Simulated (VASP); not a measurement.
# Si (Fd-3m) in VASP: notebook

The runs below take Si through rpa energy, with PBE.

All numbers are computed with VASP 6.6.1; they aren't measurements. Logs are shortened: lines on timing, memory, paths and dates and some standing lists are left out, and cuts for length are marked.

## 1. The structure

The structure is cubic, space group Fd-3m (No. 227). Conventional cell: a = 5.444 Å, b = 5.444 Å, c = 5.444 Å, α = 90.00°, β = 90.00°, γ = 90.00°. Si (site symmetry -43m) has 4 Si at 2.36 Å as nearest neighbours.

## 2. Rpa energy, PBE

The input, POSCAR:

```
Si
1.0
    0.0000000000      2.7218511865      2.7218511865
    2.7218511865      0.0000000000      2.7218511865
    2.7218511865      2.7218511865      0.0000000000
Si
2
Direct
    0.5000000000      0.5000000000      0.5000000000
    0.7500000000      0.7500000000      0.7500000000
```

The input, INCAR.step1:

```
SYSTEM = Si
  ISMEAR = 0
  SIGMA = 0.05
  EDIFF = 1E-8
  PREC = Accurate
  LASPH = .TRUE.
  LREAL = .FALSE.
  LCHARG = .FALSE.
  ENCUT = 250
  GGA = PE
  LWAVE = .TRUE.
  ALGO = Normal
```

The input, INCAR.step2:

```
SYSTEM = Si
  ISMEAR = 0
  SIGMA = 0.05
  EDIFF = 1E-8
  PREC = Accurate
  LASPH = .TRUE.
  LREAL = .FALSE.
  LCHARG = .FALSE.
  ENCUT = 250
  GGA = PE
  ALGO = Eigenval
  NELM = 1
  LWAVE = .FALSE.
  PRECFOCK = Fast
  LHFCALC = .TRUE.
  AEXX = 1.0
  ALDAC = 0.0
  AGGAC = 0.0
  HFRCUT = -1
```

The input, INCAR.step3:

```
SYSTEM = Si
  ISMEAR = 0
  SIGMA = 0.05
  EDIFF = 1E-8
  PREC = Accurate
  LASPH = .TRUE.
  LREAL = .FALSE.
  LCHARG = .FALSE.
  ENCUT = 250
  GGA = PE
  ALGO = Exact
  NELM = 1
  NBANDS = 375
  LWAVE = .TRUE.
  LOPTICS = .TRUE.
```

The input, INCAR.step4:

```
SYSTEM = Si
  ISMEAR = 0
  SIGMA = 0.05
  EDIFF = 1E-8
  PREC = Accurate
  LASPH = .TRUE.
  LREAL = .FALSE.
  LCHARG = .FALSE.
  ENCUT = 250
  GGA = PE
  ALGO = ACFDT
  NOMEGA = 12
  NBANDS = 376
  LWAVE = .FALSE.
  PRECFOCK = Fast
  LMAXFOCKAE = -1
```

The input, KPOINTS:

```
k-points
0
Gamma
  3 3 3
```

Potentials or basis: VASP PAW PBE potentials, release 64 (Si_GW).

The run is started by

```sh
$ cat potpaw_PBE.64/Si_GW/POTCAR > POTCAR
$ cp INCAR.step1 INCAR
$ mpirun -np 4 vasp_std > vasp.out
$ cp INCAR.step2 INCAR
$ mpirun -np 4 vasp_std > vasp.out
$ cp INCAR.step3 INCAR
$ mpirun -np 4 vasp_std > vasp.out
$ cp INCAR.step4 INCAR
$ mpirun -np 4 vasp_std > vasp.out
```

OUTCAR:

```text
SYSTEM = Si
   ISMEAR = 0
   EDIFF = 1E-8
   PREC = Accurate
   LASPH = .TRUE.
   LREAL = .FALSE.
   ENCUT = 250
   GGA = PE

   NOMEGA = 12
   PRECFOCK = Fast

 ion  position               nearest neighbor table
   1  0.500  0.500  0.500-   2 2.36   2 2.36   2 2.36   2 2.36
   2  0.750  0.750  0.750-   1 2.36   1 2.36   1 2.36   1 2.36

  LATTYP: Found a face centered cubic cell.
 ALAT       =     5.4437023730

  Lattice vectors:

 A1 = (   0.0000000000,   2.7218511865,   2.7218511865)
 A2 = (   2.7218511865,   0.0000000000,   2.7218511865)
 A3 = (   2.7218511865,   2.7218511865,   0.0000000000)

Analysis of symmetry for initial positions (statically):
=====================================================================
 Subroutine PRICEL returns:
 Original cell was already a primitive cell.

 Routine SETGRP: Setting up the symmetry group for a
 face centered cubic supercell.

 Subroutine GETGRP returns: Found 48 space group operations
 (whereof 24 operations were pure point group operations)
 out of a pool of 48 trial point group operations.

The static configuration has the point symmetry T_d .
 The point group associated with its full space group is O_h .

Analysis of symmetry for dynamics (positions and initial velocities):
=====================================================================
 Subroutine PRICEL returns:
 Original cell was already a primitive cell.

 Routine SETGRP: Setting up the symmetry group for a
 face centered cubic supercell.

 Subroutine GETGRP returns: Found 48 space group operations
 (whereof 24 operations were pure point group operations)
 out of a pool of 48 trial point group operations.

The dynamic configuration has the point symmetry T_d .
 The point group associated with its full space group is O_h .

 Subroutine INISYM returns: Found 48 space group operations
 (whereof 24 operations are pure point group operations),
 and found     1 'primitive' translations

----------------------------------------------------------------------------------------

                                     Primitive cell

  volume of cell :      40.3295

  direct lattice vectors                    reciprocal lattice vectors
     0.000000000  2.721851186  2.721851186    -0.183698507  0.183698507  0.183698507
     2.721851186  0.000000000  2.721851186     0.183698507 -0.183698507  0.183698507
     2.721851186  2.721851186  0.000000000     0.183698507  0.183698507 -0.183698507

  length of vectors
     3.849278863  3.849278863  3.849278863     0.318175148  0.318175148  0.318175148

  position of ions in fractional coordinates (direct lattice)
     0.500000000  0.500000000  0.500000000
     0.750000000  0.750000000  0.750000000

  ion indices of the primitive-cell ions
   primitive index   ion index
                 1           1
                 2           2

----------------------------------------------------------------------------------------

 KPOINTS: k-points

Automatic generation of k-mesh.
 Grid dimensions read from file:
 generate k-points for:    3    3    3

 Generating k-lattice:

  Cartesian coordinates                     Fractional coordinates (reciprocal lattice)
    -0.061232836  0.061232836  0.061232836     0.333333333  0.000000000  0.000000000
     0.061232836 -0.061232836  0.061232836     0.000000000  0.333333333  0.000000000
     0.061232836  0.061232836 -0.061232836     0.000000000  0.000000000  0.333333333

  Length of vectors
     0.106058383  0.106058383  0.106058383

  Shift w.r.t. Gamma in fractional coordinates (k-lattice)
     0.000000000  0.000000000  0.000000000

 Subroutine IBZKPT returns following result:
 ===========================================

 Found      4 irreducible k-points:

 Following reciprocal coordinates:
            Coordinates               Weight
  0.000000  0.000000  0.000000      1.000000
  0.333333  0.000000  0.000000      8.000000
  0.333333  0.333333  0.000000      6.000000
 -0.333333  0.333333  0.000000     12.000000
   k-points           NKPTS =      4   k-points in BZ     NKDIM =     27   number of bands    NBANDS=    376
   number of dos      NEDOS =    301   number of ions     NIONS =      2
   total plane-waves  NPLWV =   8000
   dimension x,y,z NGX =    20 NGY =   20 NGZ =   20
   dimension x,y,z NGXF=    40 NGYF=   40 NGZF=   40
   ions per type =               2
   NGX,Y,Z   is equivalent  to a cutoff of   8.64,  8.64,  8.64 a.u.
   NGXF,Y,Z  is equivalent  to a cutoff of  17.28, 17.28, 17.28 a.u.
 SYSTEM =  Si
   PREC   = accura    normal or accurate (medium, high low for compatibility)
   ISTART =      1    job   : 0-new  1-cont  2-samecut
   ICHARG =      0    charge: 1-file 2-atom 10-const
   ISPIN  =      1    spin polarized calculation?
   LNONCOLLINEAR =      F non collinear calculations
   LSORBIT =      F    spin-orbit coupling
   LASPH  =      T    aspherical Exc in radial PAW
   ENCUT  =  250.0 eV  18.37 Ry    4.29 a.u.   4.96  4.96  4.96*2*pi/ulx,y,z
   NELM   =     60;   NELMIN=  2; NELMDL=  0     # of ELM steps
   EDIFF  = 0.1E-07   stopping-criterion for ELM
   LREAL  =      F    real-space projection
   EDIFFG = 0.1E-06   stopping-criterion for IOM
   NSW    =      0    number of steps for IOM
   IBRION =     -1    ionic relax: 0-MD 1-quasi-New 2-CG
   NFREE  =      0    steps in history (QN), initial steepest desc. (CG)
   ISIF   =      0    stress and relaxation
   ISYM   =      3    0-nonsym 1-usesym 2-fastsym
   POTIM  = 0.5000    time-step for ionic-motion
   TEBEG  =    0.0;   TEEND  =   0.0 temperature during run

   SCALEE = 1.0000    scale energy and forces
   PSTRESS=    0.0 pullay stress
   NELECT =       8.0000    total number of electrons
   NUPDOWN=      -1.0000    fix difference up-down
   EMIN   =  10.00;   EMAX   =-10.00  energy-range for DOS
   EFERMI =   0.00;   METHOD = LEGACY
   ISMEAR =     0;   SIGMA  =   0.05  broadening in eV -4-tet -1-fermi 0-gaus
   EFERMI_NEDOS =   21; number of points for ismear=-14 and -15
   IALGO  =     38    algorithm
   IMIX   =      4    mixing-type and parameters
     AMIX     =   0.40;   BMIX     =  1.00
     AMIX_MAG =   1.60;   BMIX_MAG =  1.00
  volume/ion in A,a.u.               =      20.16       136.08
  Fermi-wavevector in a.u.,A,eV,Ry     =   0.954766  1.804247 12.402783  0.911579
  Thomas-Fermi vector in A             =   2.083543
   LORBIT       =      0    0 simple, 1 ext, 2 COOP (PROOUT), +10 PAW based schemes
   GGA     = PE    functional components
   LHFCALC =     T    Hartree Fock is set to
   PRECFOCK=fast      Normal, Fast or Accurate (Low or Medium for compatibility)
   ENCUT4O =  -1.0   cutoff for four orbital integrals eV
   NKREDX  =     1    reduce k-point grid by
   NKREDY  =     1    reduce k-point grid by
   NKREDZ  =     1    reduce k-point grid by
   AEXX    =    1.0000 exact exchange contribution
   HFSCREEN=    0.0000 screening length (either q_TF or 0.3 A-1)
   HFSCREENC=   0.0000 screening length for correlation (either q_TF or 0.3 A-1)
   ENCUTFOCK=  -1.0 apply spherical cutoff to Coloumb kernel
   IVDW    =     0    specifies the selected vdW correction
   LEPSILON=     F    determine dielectric tensor
   LRPA    =     F    only Hartree local field effects (RPA)

   CSHIFT  =0.1000    complex shift for real part using Kramers Kronig

   OMEGAMAX=  -1.0    maximum frequency

   LFXC                =     F    include DFT xc kernel in TD-HF and W

   LADDER              =     F    particle hole ladder diagrams for BSE/TD-HF and W (Nano-quanta)
   LRPAFORCE           =     F    calculate RPA forces

   LHARTREE            =     T    include Hartree terms (bubbles-RPA) in BSE/TD-HF

   IBSE                =     2    BSE modus: 0 exact, 1 time-evolution (store matrix), 10 time-evolution (implicit)

   KPOINT              =    -1   0   0   0    k-point index at which BSE equation is solved (and G at which response is eval.)

   LTRIPLET            =     F    triplet instead of singlet excitation (BSE only)

   ENCUTGW             = 166.7    cutoff for response function in eV
   ENCUTGWSOFT         = 133.3    soft cutoff for Coulomb kernel in GW response function in eV
   ENCUTLF             =  -1.0    cutoff for local field effects

   SCISSOR             =   0.0    scissor correction

   NOMEGA              =    12    number of frequencies

   NBANDSO             =    -1    number of bands for electron-hole treatment (occupied)

   NBANDSV             =    -1    number of bands for electron-hole treatment (virtual)
   NELMGW              =     1    number of iterations in solving QP/BSE equation
   NELMHF              =     1    number of iterations in the inner HF iteration

   ANTIRES             =     0    antiresonant part (0) no TDA (1) w=0 exact (2) accurate

   OMEGAMAX            = -30.0    maximum frequency

   CSHIFT              =  -0.1    complex shift used in evaluation of response functions

   LSPECTRAL           =     F    use spectral functions
   NKREDLFX            =     1    NKREDLFY  =   1   NKREDLFZ  =   1
 non-spin polarized calculation
 Gauss-broadening in eV      SIGMA  =   0.05
  energy-cutoff  :      250.00
  volume of cell :       40.33
 maximum number of plane-waves:       375
  NGX = 12; NGY = 12; NGZ = 12
   NGX =  9   NGY =  9   NGZ =  9

   NOMEGA  =    12    number of frequencies

   OMEGAMAX=  15.91   maximum frequency

   CSHIFT  =  0.000   complex shift used in evaluation of response functions
 maximum number of plane-waves:       202

 HEAD OF MICROSCOPIC DIELECTRIC TENSOR (INDEPENDENT PARTICLE)
 -------------------------------------
 w=     0.000     0.170
        34.1257    0.0000     -0.0000    0.0000     -0.0000    0.0000
        -0.0000    0.0000     34.1257    0.0000     -0.0000    0.0000
        -0.0000    0.0000     -0.0000    0.0000     34.1257    0.0000

      cutoff energy     smooth cutoff   RPA   correlation   Hartree contr. to MP2
---------------------------------------------------------------------------------
            166.667           133.333      -12.1844161929      -26.6163331879
            158.730           126.984      -12.1406738627      -26.5693495387
            151.172           120.937      -12.0953520083      -26.5202947734
            143.973           115.178      -12.0468876347      -26.4674739618
            137.117           109.694      -11.9929398974      -26.4083293415
            130.588           104.470      -11.9314405873      -26.3403126185
            124.369            99.495      -11.8712736867      -26.2730048824
            118.447            94.758      -11.8079803002      -26.2013490167
  linear regression
  converged value                          -12.7495101056      -27.2406060670
```

Wall time 29 s (4 MPI ranks of Intel Xeon Platinum 8259CL at 2.50GHz (Skylake/Cascade Lake), shared host); peak memory 0.13 GiB.

What came out:

| Item | Value |
| --- | --- |
| RPA correlation energy | -6.375 eV/atom |
| RPA total energy per cell | -30.889 eV |
| RPA correlation energy per cell | -12.750 eV |

Caveat: the k mesh is coarse (spacing up to 0.67 Å⁻¹), so the values aren't converged.

(Part 1 of 3 ends here.)
